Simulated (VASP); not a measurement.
# Li2Pt (P6/mmm) in VASP: further runs

Aim: see how the results for Li2Pt move with the level of theory and the settings. Levels: BLYP+D3(BJ), PBEsol. Tasks: single point.

Program: VASP 6.6.1. These are calculated values, not measurements. Logs are shortened: lines on timing, memory, paths and dates and some standing lists are left out, and cuts for length are marked.

**1. The cell of the first run**

The structure is hexagonal, space group P6/mmm (No. 191). The conventional cell has a = 3.945 Å, b = 3.945 Å, c = 2.634 Å, α = 90.00°, β = 90.00°, γ = 120.00°. Li (site symmetry -6m2) has 5 Li at 2.28 to 2.63 Å and 6 Pt at 2.63 Å within 3.0 Å. Within 3.5 Å of Pt (site symmetry 6/mmm) lie 12 Li at 2.63 Å and 2 Pt at 2.63 Å.

**2. Single point, BLYP+D3(BJ)**

The input, INCAR:

```
AGGAC    = 1.0          
AGGAX    = 1.0          
ALDAC    = 0.0          
ALDAX    = 1.0          
ALGO     = Normal         # electronic algorithm
EDIFF    = 1E-6           # SCF threshold, eV
ENCUT    = 750            # plane-wave cutoff, eV
GGA      = B5             # functional
GGA_COMPAT= False        
ISIF     = 2              # what is computed and relaxed
ISMEAR   = 0              # smearing method
IVDW     = 12             # dispersion correction
LASPH    = True           # aspherical terms in the spheres
LCHARG   = False          # write CHGCAR
LREAL    = False          # projectors in reciprocal space
LWAVE    = False          # write WAVECAR
NBANDS   = 15             # bands
NELM     = 120            # most SCF steps
PREC     = Accurate       # precision mode
SIGMA    = 0.05           # smearing width, eV
VDW_A1   = 0.4298       
VDW_A2   = 4.2359       
VDW_S6   = 1.0          
VDW_S8   = 2.6996
```

The input, KPOINTS:

```
k-points
0
Gamma
  8 8 11
```

The input, POSCAR:

```
Li2Pt
1.0
    3.9447762820      0.0000000000      0.0000000000
   -1.9723881410      3.4162764724      0.0000000000
    0.0000000000      0.0000000000      2.6338343828
Li Pt
2 1
Direct
    0.3333333333      0.6666666667      0.5000000000
    0.6666666667      0.3333333333      0.5000000000
    0.0000000000      0.0000000000      0.0000000000
```

Potentials or basis: VASP PAW PBE potentials, release 64 (Li_sv, Pt).

Run with:

```sh
> cat potpaw_PBE.64/Li_sv/POTCAR potpaw_PBE.64/Pt/POTCAR > POTCAR
> mpirun -np 1 vasp_std > vasp.out
```

OUTCAR:

```text
EDIFF = 1E-6
   ENCUT = 750
   GGA = B5
   ISIF = 2
   ISMEAR = 0
   IVDW = 12
   LASPH = True
   LREAL = False
   NELM = 120
   PREC = Accurate
 IVDW          = 12

 ion  position               nearest neighbor table
   1  0.333  0.667  0.500-   2 2.28   2 2.28   2 2.28   3 2.63   3 2.63   3 2.63   3 2.63   3 2.63
                             3 2.63
   2  0.667  0.333  0.500-   1 2.28   1 2.28   1 2.28   3 2.63   3 2.63   3 2.63   3 2.63   3 2.63
                             3 2.63
   3  0.000  0.000  0.000-   1 2.63   2 2.63   1 2.63   2 2.63   1 2.63   1 2.63   2 2.63   2 2.63
                             2 2.63   2 2.63   1 2.63   1 2.63

  LATTYP: Found a hexagonal cell.
 ALAT       =     3.9447762820
 C/A-ratio  =     0.6676764903

  Lattice vectors:

 A1 = (   3.9447762820,   0.0000000000,   0.0000000000)
 A2 = (  -1.9723881410,   3.4162764724,   0.0000000000)
 A3 = (   0.0000000000,   0.0000000000,   2.6338343828)

Analysis of symmetry for initial positions (statically):
=====================================================================
 Subroutine PRICEL returns:
 Original cell was already a primitive cell.

 Routine SETGRP: Setting up the symmetry group for a
 hexagonal supercell.

 Subroutine GETGRP returns: Found 24 space group operations
 (whereof 24 operations were pure point group operations)
 out of a pool of 24 trial point group operations.

The static configuration has the point symmetry D_6h.

Analysis of symmetry for dynamics (positions and initial velocities):
=====================================================================
 Subroutine PRICEL returns:
 Original cell was already a primitive cell.

 Routine SETGRP: Setting up the symmetry group for a
 hexagonal supercell.

 Subroutine GETGRP returns: Found 24 space group operations
 (whereof 24 operations were pure point group operations)
 out of a pool of 24 trial point group operations.

The dynamic configuration has the point symmetry D_6h.

 Subroutine INISYM returns: Found 24 space group operations
 (whereof 24 operations are pure point group operations),
 and found     1 'primitive' translations

----------------------------------------------------------------------------------------

                                     Primitive cell

  volume of cell :      35.4947

  direct lattice vectors                    reciprocal lattice vectors
     3.944776282  0.000000000  0.000000000     0.253499800  0.146358178  0.000000000
    -1.972388141  3.416276472  0.000000000     0.000000000  0.292716356  0.000000000
     0.000000000  0.000000000  2.633834383     0.000000000  0.000000000  0.379674594

  length of vectors
     3.944776282  3.944776282  2.633834383     0.292716356  0.292716356  0.379674594

  position of ions in fractional coordinates (direct lattice)
     0.333333333  0.666666667  0.500000000
     0.666666667  0.333333333  0.500000000
     0.000000000  0.000000000  0.000000000

  ion indices of the primitive-cell ions
   primitive index   ion index
                 1           1
                 2           2
                 3           3

----------------------------------------------------------------------------------------

 KPOINTS: k-points

Automatic generation of k-mesh.
 Grid dimensions read from file:
 generate k-points for:    8    8   11

 Generating k-lattice:

  Cartesian coordinates                     Fractional coordinates (reciprocal lattice)
     0.031687475  0.018294772  0.000000000     0.125000000  0.000000000  0.000000000
     0.000000000  0.036589544  0.000000000     0.000000000  0.125000000  0.000000000
     0.000000000  0.000000000  0.034515872     0.000000000  0.000000000  0.090909091

  Length of vectors
     0.036589544  0.036589544  0.034515872

  Shift w.r.t. Gamma in fractional coordinates (k-lattice)
     0.000000000  0.000000000  0.000000000

 Subroutine IBZKPT returns following result:
 ===========================================

 Found     60 irreducible k-points:

 Following reciprocal coordinates:
            Coordinates               Weight
  0.000000  0.000000  0.000000      1.000000
  0.125000 -0.000000  0.000000      6.000000
  0.250000 -0.000000  0.000000      6.000000
  0.375000  0.000000  0.000000      6.000000
  0.500000 -0.000000  0.000000      3.000000
  0.125000  0.125000  0.000000      6.000000
[... 16 lines left out ...]
  0.250000 -0.000000  0.181818     12.000000
  0.375000  0.000000  0.181818     12.000000
 [... further k-points ...]
   k-points           NKPTS =     60   k-points in BZ     NKDIM =     60   number of bands    NBANDS=     15
   number of dos      NEDOS =    301   number of ions     NIONS =      3
   total plane-waves  NPLWV =  31104
   dimension x,y,z NGX =    36 NGY =   36 NGZ =   24
   dimension x,y,z NGXF=    72 NGYF=   72 NGZF=   48
   ions per type =               2   1
   NGX,Y,Z   is equivalent  to a cutoff of  15.17, 15.17, 15.15 a.u.
   NGXF,Y,Z  is equivalent  to a cutoff of  30.34, 30.34, 30.30 a.u.
 SYSTEM =  unknown system
   PREC   = accura    normal or accurate (medium, high low for compatibility)
   ISTART =      0    job   : 0-new  1-cont  2-samecut
   ICHARG =      2    charge: 1-file 2-atom 10-const
   ISPIN  =      1    spin polarized calculation?
   LNONCOLLINEAR =      F non collinear calculations
   LSORBIT =      F    spin-orbit coupling
   LASPH  =      T    aspherical Exc in radial PAW
   ENCUT  =  750.0 eV  55.12 Ry    7.42 a.u.   8.81  8.81  5.88*2*pi/ulx,y,z
   NELM   =    120;   NELMIN=  2; NELMDL= -5     # of ELM steps
   EDIFF  = 0.1E-05   stopping-criterion for ELM
   LREAL  =      F    real-space projection
   EDIFFG = 0.1E-04   stopping-criterion for IOM
   NSW    =      0    number of steps for IOM
   IBRION =     -1    ionic relax: 0-MD 1-quasi-New 2-CG
   NFREE  =      0    steps in history (QN), initial steepest desc. (CG)
   ISIF   =      2    stress and relaxation
   ISYM   =      2    0-nonsym 1-usesym 2-fastsym
   POTIM  = 0.5000    time-step for ionic-motion
   TEBEG  =    0.0;   TEEND  =   0.0 temperature during run
   PSTRESS=    0.0 pullay stress
   NELECT =      16.0000    total number of electrons
   NUPDOWN=      -1.0000    fix difference up-down
   EMIN   =  10.00;   EMAX   =-10.00  energy-range for DOS
   EFERMI =   0.00;   METHOD = LEGACY
   ISMEAR =     0;   SIGMA  =   0.05  broadening in eV -4-tet -1-fermi 0-gaus
   EFERMI_NEDOS =   21; number of points for ismear=-14 and -15
   IALGO  =     38    algorithm
   IMIX   =      4    mixing-type and parameters
     AMIX     =   0.40;   BMIX     =  1.00
     AMIX_MAG =   1.60;   BMIX_MAG =  1.00
  volume/ion in A,a.u.               =      11.83        79.84
  Fermi-wavevector in a.u.,A,eV,Ry     =   1.255240  2.372060 21.437723  1.575628
  Thomas-Fermi vector in A             =   2.389007
   LORBIT       =      0    0 simple, 1 ext, 2 COOP (PROOUT), +10 PAW based schemes
   GGA     = B5    functional components
   LHFCALC =     F    Hartree Fock is set to
   AEXX    =    0.0000 exact exchange contribution
   IVDW    =    12    specifies the selected vdW correction
   LEPSILON=     F    determine dielectric tensor
   LRPA    =     F    only Hartree local field effects (RPA)
 non-spin polarized calculation
 Gauss-broadening in eV      SIGMA  =   0.05
  energy-cutoff  :      750.00
  volume of cell :       35.49
 maximum number of plane-waves:      1686
 NGX is ok and might be reduce to    36
   NGX = 17   NGY = 17   NGZ = 11

 number of electron      15.9999991 magnetization

 Free energy of the ion-electron system (eV)
  ---------------------------------------------------
  ext. energy  EPLUGINS =         0.00000000
  ---------------------------------------------------
  free energy    TOTEN  =       -10.10528447 eV

  energy without entropy =      -10.10374422  energy(sigma->0) =      -10.10451434

 E-fermi :   7.0148     XC(G=0): -10.2573

 val. band max:        6.9727271453   @ k =   0.3750   0.2500   0.0000
 cond. band min:       7.0276341765   @ k =   0.2500   0.1250   0.0000
 fundamental gap:      0.0549070312
 Fermi energy:         7.0148422843

 k-point     1 :       0.0000    0.0000    0.0000
  band No.  band energies     occupation
      1     -39.5836      2.00000
      2     -39.4088      2.00000
      3      -0.1584      2.00000
      4       2.1182      2.00000
      5       3.1982      2.00000
      6       3.1982      2.00000
      7       6.0596      2.00000
      8       6.0596      2.00000
      9      11.3911      0.00000
     10      11.3911      0.00000
     11      14.4091      0.00000
     12      14.4091      0.00000
     13      17.1766      0.00000
     14      18.1869      0.00000
     15      19.3330      0.00000

 k-point     2 :       0.1250   -0.0000    0.0000
  band No.  band energies     occupation
      1     -39.5775      2.00000
      2     -39.4147      2.00000
      3      -0.0598      2.00000
      4       2.1902      2.00000
      5       3.2019      2.00000
      6       3.3308      2.00000
      7       6.0259      2.00000
      8       6.0534      2.00000
      9      10.2009      0.00000
     10      10.5822      0.00000
     11      15.1896      0.00000
     12      15.3876      0.00000
     13      17.5245      0.00000
     14      18.4894      0.00000
     15      19.8325      0.00000

 k-point     3 :       0.2500   -0.0000    0.0000
  band No.  band energies     occupation
      1     -39.5606      2.00000
      2     -39.4310      2.00000
      3       0.1725      2.00000
      4       2.4039      2.00000
      5       3.2838      2.00000
      6       3.7010      2.00000
      7       5.9467      2.00000
      8       6.0383      2.00000
      9       8.2462      0.00000
     10       9.2534      0.00000
     11      15.8804      0.00000
     12      17.2420      0.00000
     13      18.4634      0.00000
     14      19.3472      0.00000
     15      21.3255      0.00000

 k-point     4 :       0.3750    0.0000    0.0000
  band No.  band energies     occupation
      1     -39.5379      2.00000
      2     -39.4532      2.00000
      3       0.3855      2.00000
      4       2.6169      2.00000
      5       3.7353      2.00000
      6       4.1911      2.00000
      7       5.8706      2.00000
      8       6.0233      2.00000
      9       6.3960      2.00000
     10       8.1228      0.00000
     11      16.1426      0.00000
     12      19.2935      0.00000
     13      19.5921      0.00000
     14      20.6103      0.00000
     15      22.5463      0.00000
[... 307 lines left out ...]
 k-point    22 :       0.1250   -0.0000    0.1818
  band No.  band energies     occupation
      1     -39.5673      2.00000
      2     -39.4070      2.00000
      3       0.9074      2.00000
      4       2.8576      2.00000
      5       3.4860      2.00000
      6       3.6211      2.00000
      7       4.6962      2.00000
      8       4.7177      2.00000
      9      11.6107      0.00000
     10      12.1413      0.00000
     11      14.9968      0.00000
     12      15.6676      0.00000
     13      15.7888      0.00000
     14      16.6640      0.00000
     15      20.2957      0.00000

 k-point    23 :       0.2500   -0.0000    0.1818
  band No.  band energies     occupation
      1     -39.5509      2.00000
      2     -39.4231      2.00000
      3       1.2764      2.00000
      4       2.9714      2.00000
      5       3.4700      2.00000
      6       3.9034      2.00000
      7       4.6124      2.00000
      8       4.6740      2.00000
      9       9.4610      0.00000
     10      10.8361      0.00000
     11      15.5333      0.00000
     12      16.5697      0.00000
     13      17.3074      0.00000
     14      17.6442      0.00000
     15      21.9655      0.00000

 k-point    24 :       0.3750    0.0000    0.1818
  band No.  band energies     occupation
      1     -39.5287      2.00000
      2     -39.4449      2.00000
      3       1.6317      2.00000
      4       3.0763      2.00000
      5       3.6758      2.00000
      6       4.2300      2.00000
      7       4.6248      2.00000
      8       4.6389      2.00000
      9       7.5802      0.00000
     10       9.8734      0.00000
     11      15.9612      0.00000
     12      17.1669      0.00000
     13      17.8699      0.00000
     14      19.8595      0.00000
     15      23.3501      0.00000

 [... further k-points ...]

------------------------ aborting loop because EDIFF is reached ----------------------------------------

 Edisp (eV)   -3.18865

 E8    (eV) :    -2.3491

  FORCE on cell =-STRESS in cart. coord.  units (eV):
  Direction    XX          YY          ZZ          XY          YZ          ZX
  --------------------------------------------------------------------------------------
  -------------------------------------------------------------------------------------
  Total       0.06681     0.06681     0.13544     0.00000     0.00000     0.00000
  in kB       3.01562     3.01562     6.11377     0.00000     0.00000     0.00000
  external pressure =        4.05 kB  Pullay stress =        0.00 kB

 VOLUME and BASIS-vectors are now :
 -----------------------------------------------------------------------------
  energy-cutoff  :      750.00
  volume of cell :       35.49
      direct lattice vectors                 reciprocal lattice vectors
     3.944776282  0.000000000  0.000000000     0.253499800  0.146358178  0.000000000
    -1.972388141  3.416276472  0.000000000     0.000000000  0.292716356  0.000000000
     0.000000000  0.000000000  2.633834383     0.000000000  0.000000000  0.379674594

 POSITION                                       TOTAL-FORCE (eV/Angst)
 -----------------------------------------------------------------------------------
     -0.00000      2.27752      1.31692        -0.000000     -0.000000      0.000000
      1.97239      1.13876      1.31692         0.000000      0.000000     -0.000000
      0.00000      0.00000      0.00000         0.000000      0.000000      0.000000
 -----------------------------------------------------------------------------------
    total drift:                                0.000000      0.000000     -0.000000

  FREE ENERGIE OF THE ION-ELECTRON SYSTEM (eV)
  ---------------------------------------------------
  free  energy   TOTEN  =       -13.2939351865 eV

  energy  without entropy=      -13.2923949346  energy(sigma->0) =      -13.29316506
```

Run time: 26 s. Hardware: 1 thread of Intel Xeon 6975P-C (Granite Rapids), shared host; peak memory 0.22 GiB.

Results:

```
Free energy                : -13.2939 eV
Pressure                   : 0.4 GPa
Band gap on the k mesh     : zero (bands 8 and 9 overlap by 1.55 eV)
Dispersion energy per atom : -1.063 eV
```

Levels at points of the mesh, in eV from the Fermi level:
```
           k point  band 4  band 5  band 6  band 7  band 8  band 9  band 10  band 11  band 12  band 13
(0.00, 0.00, 0.00)   -4.90   -3.82   -3.82   -0.96   -0.96    4.38     4.38     7.39     7.39    10.16
(0.50, 0.00, 0.00)   -4.34   -2.55   -2.42   -1.95   -1.17   -1.00     0.61     9.20    13.30    13.66
```

Caveat: the PAW data sets were made with another functional, which shifts forces and pressure a little; spin-orbit coupling is left out, which moves the levels of the heavy elements.

**3. Single point, PBEsol**

This run uses another cell than the first one, of 13.21 Å³/atom.

The input, INCAR:

```
SYSTEM = Li2Pt
PREC = Accurate
ENCUT = 750
EDIFF = 1E-6
ISMEAR = 0
SIGMA = 0.05
LREAL = .FALSE.
LASPH = .TRUE.
NELM = 120
ALGO = Normal
ISIF = 2
LWAVE = .FALSE.
LCHARG = .FALSE.
GGA = PS
NBANDS = 15
GGA_COMPAT = .FALSE.
```

The input, KPOINTS:

```
regular mesh
0
G
  8 8 11
  0 0 0
```

The input, POSCAR:

```
Li2Pt
1.0
    4.1701993842      0.0000000000      0.0000000000
   -2.0850996921      3.6114986055      0.0000000000
    0.0000000000      0.0000000000      2.6308076186
Li Pt
2 1
Direct
    0.3333333333      0.6666666667      0.5000000000
    0.6666666667      0.3333333333      0.5000000000
    0.0000000000      0.0000000000      0.0000000000
```

Potentials or basis: VASP PAW PBE potentials, release 64 (Li_sv, Pt).

Run with:

```sh
> cat potpaw_PBE.64/Li_sv/POTCAR potpaw_PBE.64/Pt/POTCAR > POTCAR
> mpirun -np 1 vasp_std > vasp.out
```

Run time: 20 s. Hardware: 1 thread of Intel Xeon 6975P-C (Granite Rapids), shared host; peak memory 0.22 GiB.

It converged, with:

```
Free energy            : -12.3794 eV
Pressure               : -0.1 GPa
Band gap on the k mesh : zero (bands 8 and 9 overlap by 1.48 eV)
```

Levels at points of the mesh, in eV from the Fermi level:
```tsv
k point	band 4	band 5	band 6	band 7	band 8	band 9	band 10	band 11	band 12	band 13
(0.00, 0.00, 0.00)	-4.57	-3.43	-3.43	-0.64	-0.64	3.77	3.77	6.42	6.42	9.12
(0.50, 0.00, 0.00)	-4.01	-2.38	-2.37	-2.02	-0.76	-0.66	0.44	7.64	12.20	12.60
```

Caveat: the PAW data sets were made with another functional, which shifts forces and pressure a little; spin-orbit coupling is left out, which moves the levels of the heavy elements.
